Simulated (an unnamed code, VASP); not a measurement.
# Cross-check of ZrSe2 between VASP and the unnamed code, part 2 of 2

One calculation is typed for both programs; each brings its own data sets. How far apart do they land? The cell is taken from a series of runs on this material, whose earlier steps may have relaxed, scaled, displaced or heated it; both programs get it as it stands.

VASP 6.6.1 and the unnamed code.

So far: Set-up; VASP: relaxation of cell and atoms, LDA; the unnamed code: relaxation of cell and atoms, LDA; Differences.

## 5. The unnamed code: zone-centre phonons, LDA

Level of this step: the unnamed code beside VASP: Kohn-Sham DFT, plane waves, LDA (unnamed code).

Second derivatives magnify differences that forces hide, and they need a tight electronic threshold.

The cell is taken from a series of runs on this material, whose earlier steps may have relaxed, scaled, displaced or heated it; both programs get it as it stands.

File input.yaml:

```yaml
crystal:
  lattice:
    - [3.6952423543, 0.0, 0.0]
    - [-1.8476211771, 3.200173752, 0.0]
    - [0.0, 0.0, 5.9443595874]
  atoms:
    - { symbol: Zr, position: [0.0, 0.0, 0.0] }
    - { symbol: Se, position: [0.3333333333, 0.6666666667, 0.2663455278] }
    - { symbol: Se, position: [0.6666666667, 0.3333333333, 0.7336544722] }
kpoints:
  mp_grid: { grid: [9, 9, 4] }
hamiltonian:
  xc: lda
scf:
  occupations: { method: gaussian, width: 0.1 }
output:
  eigenvalues: true
basis:
  ecutwfc: 260.0
phonons:
  method: dfpt
```

The run is started by

```
dft run input.yaml --threads 8 --pin off --max-ram 14336MiB --backend cpu --events-out ev --progress --plain --runs-dir out
```

Numbers of over 12 decimals in the logs are rounded to 6 here.

The program printed:

```text
[...]
Crystal: 3 atoms, lattice volume = 70.295 Å³
Basis set: ecut = 260 eV, 687 PW (Γ), exchange–correlation on 40×40×64 points (8 copies of the dense FFT grid, shifted against one another)
Bands: 27, of which v1, the nominal top of the filled ones, is band 22 counted from 1 (21 counted from 0)
Symmetry: 12 space group operations
[...]
ASR residual: 8.580e-5 → 0.000e0 eV/Å²; symmetrization residual: 1.514e-5 eV/Å²
  ASR residual per site (eV/Å²): 8.58e-5 3.59e-5 3.59e-5
  Γ frequencies (cm⁻¹): 0.00 0.00 0.00 115.03 115.03 145.12 145.12 192.79 252.11
  non-analytic LO–TO correction: not included (Born effective charges unavailable; polar crystals: no LO–TO splitting at Γ)
[key lines of the parts left out:]
SCF converged after 9 iterations
Free energy (F): -14847.434174 eV
Fermi energy:    9.980818 eV
```

Wall time 8.8 s (8 threads of Intel Xeon Platinum 8259CL at 2.50GHz (Skylake/Cascade Lake), shared host); peak memory 0.72 GiB.

## 6. VASP: zone-centre phonons, LDA

The same cell, functional (in two slightly different forms), mesh and smearing now go to VASP, with its own data sets.

File INCAR:

```
SYSTEM = ZrSe2
PREC = Accurate
ENCUT = 500
EDIFF = 1E-08
NELM = 120
ISMEAR = 0
SIGMA = 0.1
LREAL = .FALSE.
ALGO = Normal
GGA = CA
NBANDS = 18
LASPH = .TRUE.
LORBIT = 11
LWAVE = .FALSE.
LCHARG = .FALSE.
ISIF = 2
IBRION = 8
GGA_COMPAT = .FALSE.
KPAR = 2
```

File POSCAR:

```
ZrSe2
1.0
    3.6952423543      0.0000000000      0.0000000000
   -1.8476211771      3.2001737520      0.0000000000
    0.0000000000      0.0000000000      5.9443595874
Zr Se
1 2
Direct
    0.0000000000      0.0000000000      0.0000000000
    0.3333333333      0.6666666667      0.2663455278
    0.6666666667      0.3333333333      0.7336544722
```

File KPOINTS:

```
Automatic mesh
0
Gamma
9 9 4
0 0 0
```

The projector-augmented-wave data sets are Zr_sv and Se (LDA family, release 64).

The run is started by

```
mpirun -np 2 vasp_std
```

The program printed:

```text
[... set-up lines as in an earlier step ...]
 entering main loop
       N       E                     dE             d eps       ncg     rms          rms(c)
DAV:   1     0.162361714484E+03    0.16236E+03   -0.11534E+04  1548   0.119E+03
DAV:   2    -0.131885923639E+02   -0.17555E+03   -0.17203E+03  1956   0.282E+02
DAV:   3    -0.228720057464E+02   -0.96834E+01   -0.96314E+01  2536   0.592E+01
DAV:   4    -0.231184304228E+02   -0.24642E+00   -0.24613E+00  2136   0.817E+00
[...]
DAV:  14    -0.216557779596E+02   -0.20025E-07   -0.22793E-07  2194   0.298E-03    0.131E-03
DAV:  15    -0.216557779484E+02    0.11204E-07   -0.51285E-08  1788   0.158E-03    0.371E-04
DAV:  16    -0.216557779497E+02   -0.12844E-08   -0.41717E-09   984   0.394E-04
   1 F= -.21655778E+02 E0= -.21654463E+02  d E =-.262993E-02
 Linear response reoptimize wavefunctions to high precision
DAV:   1    -0.216557779498E+02   -0.14643E-09   -0.64814E-10  1020   0.169E-04
DAV:   2    -0.216557779498E+02   -0.22737E-10   -0.12437E-10   944   0.702E-05
 Linear response DOF=           4
 Linear response progress:
[...]
RMM:  14    -0.812041224950E-01   -0.30492E-07   -0.22363E-07 15291   0.980E-05    0.666E-06
RMM:  15    -0.812041327449E-01   -0.10250E-07    0.90634E-08 15608   0.720E-05    0.434E-06
RMM:  16    -0.812041333544E-01   -0.60953E-09   -0.68641E-08 15014   0.587E-05    0.342E-06
 first order change of Fermi-energy  -0.14059E-04
 force on displaced ion       2 direction 1 :  -3.861   0.001   0.001
 Linear response progress:
  Degree of freedom:   4/  4
       N       E                     dE             d eps       ncg     rms          rms(c)
RMM:   1    -0.108145420362E+00   -0.10815E+00   -0.14357E-02  3884   0.133E+00
RMM:   2    -0.998787959905E-01    0.82666E-02   -0.50792E-03  2990   0.362E-01    0.175E-01
RMM:   3    -0.100054787401E+00   -0.17599E-03   -0.71894E-04  3183   0.118E-01    0.115E-01
RMM:   4    -0.100225829618E+00   -0.17104E-03   -0.23691E-04  3318   0.605E-02    0.442E-02
[...]
RMM:  12    -0.100303541856E+00   -0.39880E-07    0.23770E-07  3777   0.279E-04    0.213E-05
RMM:  13    -0.100303532883E+00    0.89732E-08   -0.29453E-07  3792   0.170E-04    0.114E-05
RMM:  14    -0.100303541981E+00   -0.90978E-08   -0.60797E-08  3894   0.109E-04    0.909E-06
 first order change of Fermi-energy  -0.46859E-02
 force on displaced ion       2 direction 3 :  -0.000  -0.000  -8.939
 Linear response finished
```

Parts of OUTCAR (step 6):

```text
  Total        0.0783369      0.0783369      0.0968875      0.0000000      0.0000000     -0.0000000
  in kB        1.7854814      1.7854814      2.2082929      0.0000000      0.0000000     -0.0000000
  external PRESSURE =       1.9264186 kB  Pullay stress =       0.0000000 kB

 POSITION                                       TOTAL-FORCE (eV/Angst)
 -----------------------------------------------------------------------------------
      0.00000      0.00000      0.00000        -0.000000      0.000000      0.000000
     -0.00000      2.13345      1.58325        -0.000000      0.000000      0.037139
      1.84762      1.06672      4.36111         0.000000     -0.000000     -0.037139
 -----------------------------------------------------------------------------------
    total drift:                               -0.000000      0.000000      0.000000

[... 1 part as in an earlier step ...]

[... 1 further part left out ...]
```

## 7. Differences

What differs besides the data sets and the points named for the pairs above, as far as they apply: the data sets hold 44 valence electrons in the unnamed code (on its default PAW (the set named soft_2) files) and 24 in VASP. Total energies have different zeros and are not compared.

Both answers:

```csv
quantity,unnamed code,VASP,difference
optical mode 1 to 2 (cm⁻¹),115.0,120.8,-4.81 %
optical mode 3 to 4 (cm⁻¹),145.1,146.1,-0.68 %
optical mode 5 (cm⁻¹),192.8,194.7,-1.00 %
optical mode 6 (cm⁻¹),252.1,254.1,-0.79 %
```

Modes are paired by rising frequency, not by their patterns, so a pair may set unlike modes beside each other; they are those without the splitting of longitudinal modes.

## 8. What came out

| Quantity | Value |
| --- | --- |
| difference in volume (relaxation of cell and atoms, LDA) | -0.099 % |
| r.m.s. difference of the optical zone-centre modes, each program's sorted by frequency (zone-centre phonons, LDA) | 3.6 cm⁻¹ |
| difference in optical mode 1 to 2 (zone-centre phonons, LDA) | -4.8 % |

**Reading.** The difference in volume is -0.099 % (relaxation of cell and atoms, LDA), within the 1.2 % picked in this series as the mark of a large difference, as far as the stopping tolerances let one tell. The data sets hold unlike numbers of valence electrons (44 in the unnamed code and 24 in VASP), so part of the differences may come from the potentials. Among the rows given in per cent, the largest difference of the zone-centre phonons, LDA pair is in optical mode 1 to 2, -4.8 %. 1 further pair of this series is not shown here. Such differences can come from data sets, numerical settings and the points named under the comparisons, not from the functional's error against experiment.

[Lines on the potential files, build, host, timing and source positions are cut from VASP's logs without a mark.]

[Logs are printed without paths, hosts, clocks, repeated set-up lines and the standing remarks that a program may print on its own settings, such as how far it seeks lower states.]

[Hosts, paths, dates, database ids (printed as entryN), source tags and the programs' standing remarks are cut or masked in the printed files.]

[VASP runs that did not converge can be left out without a line of their own.]
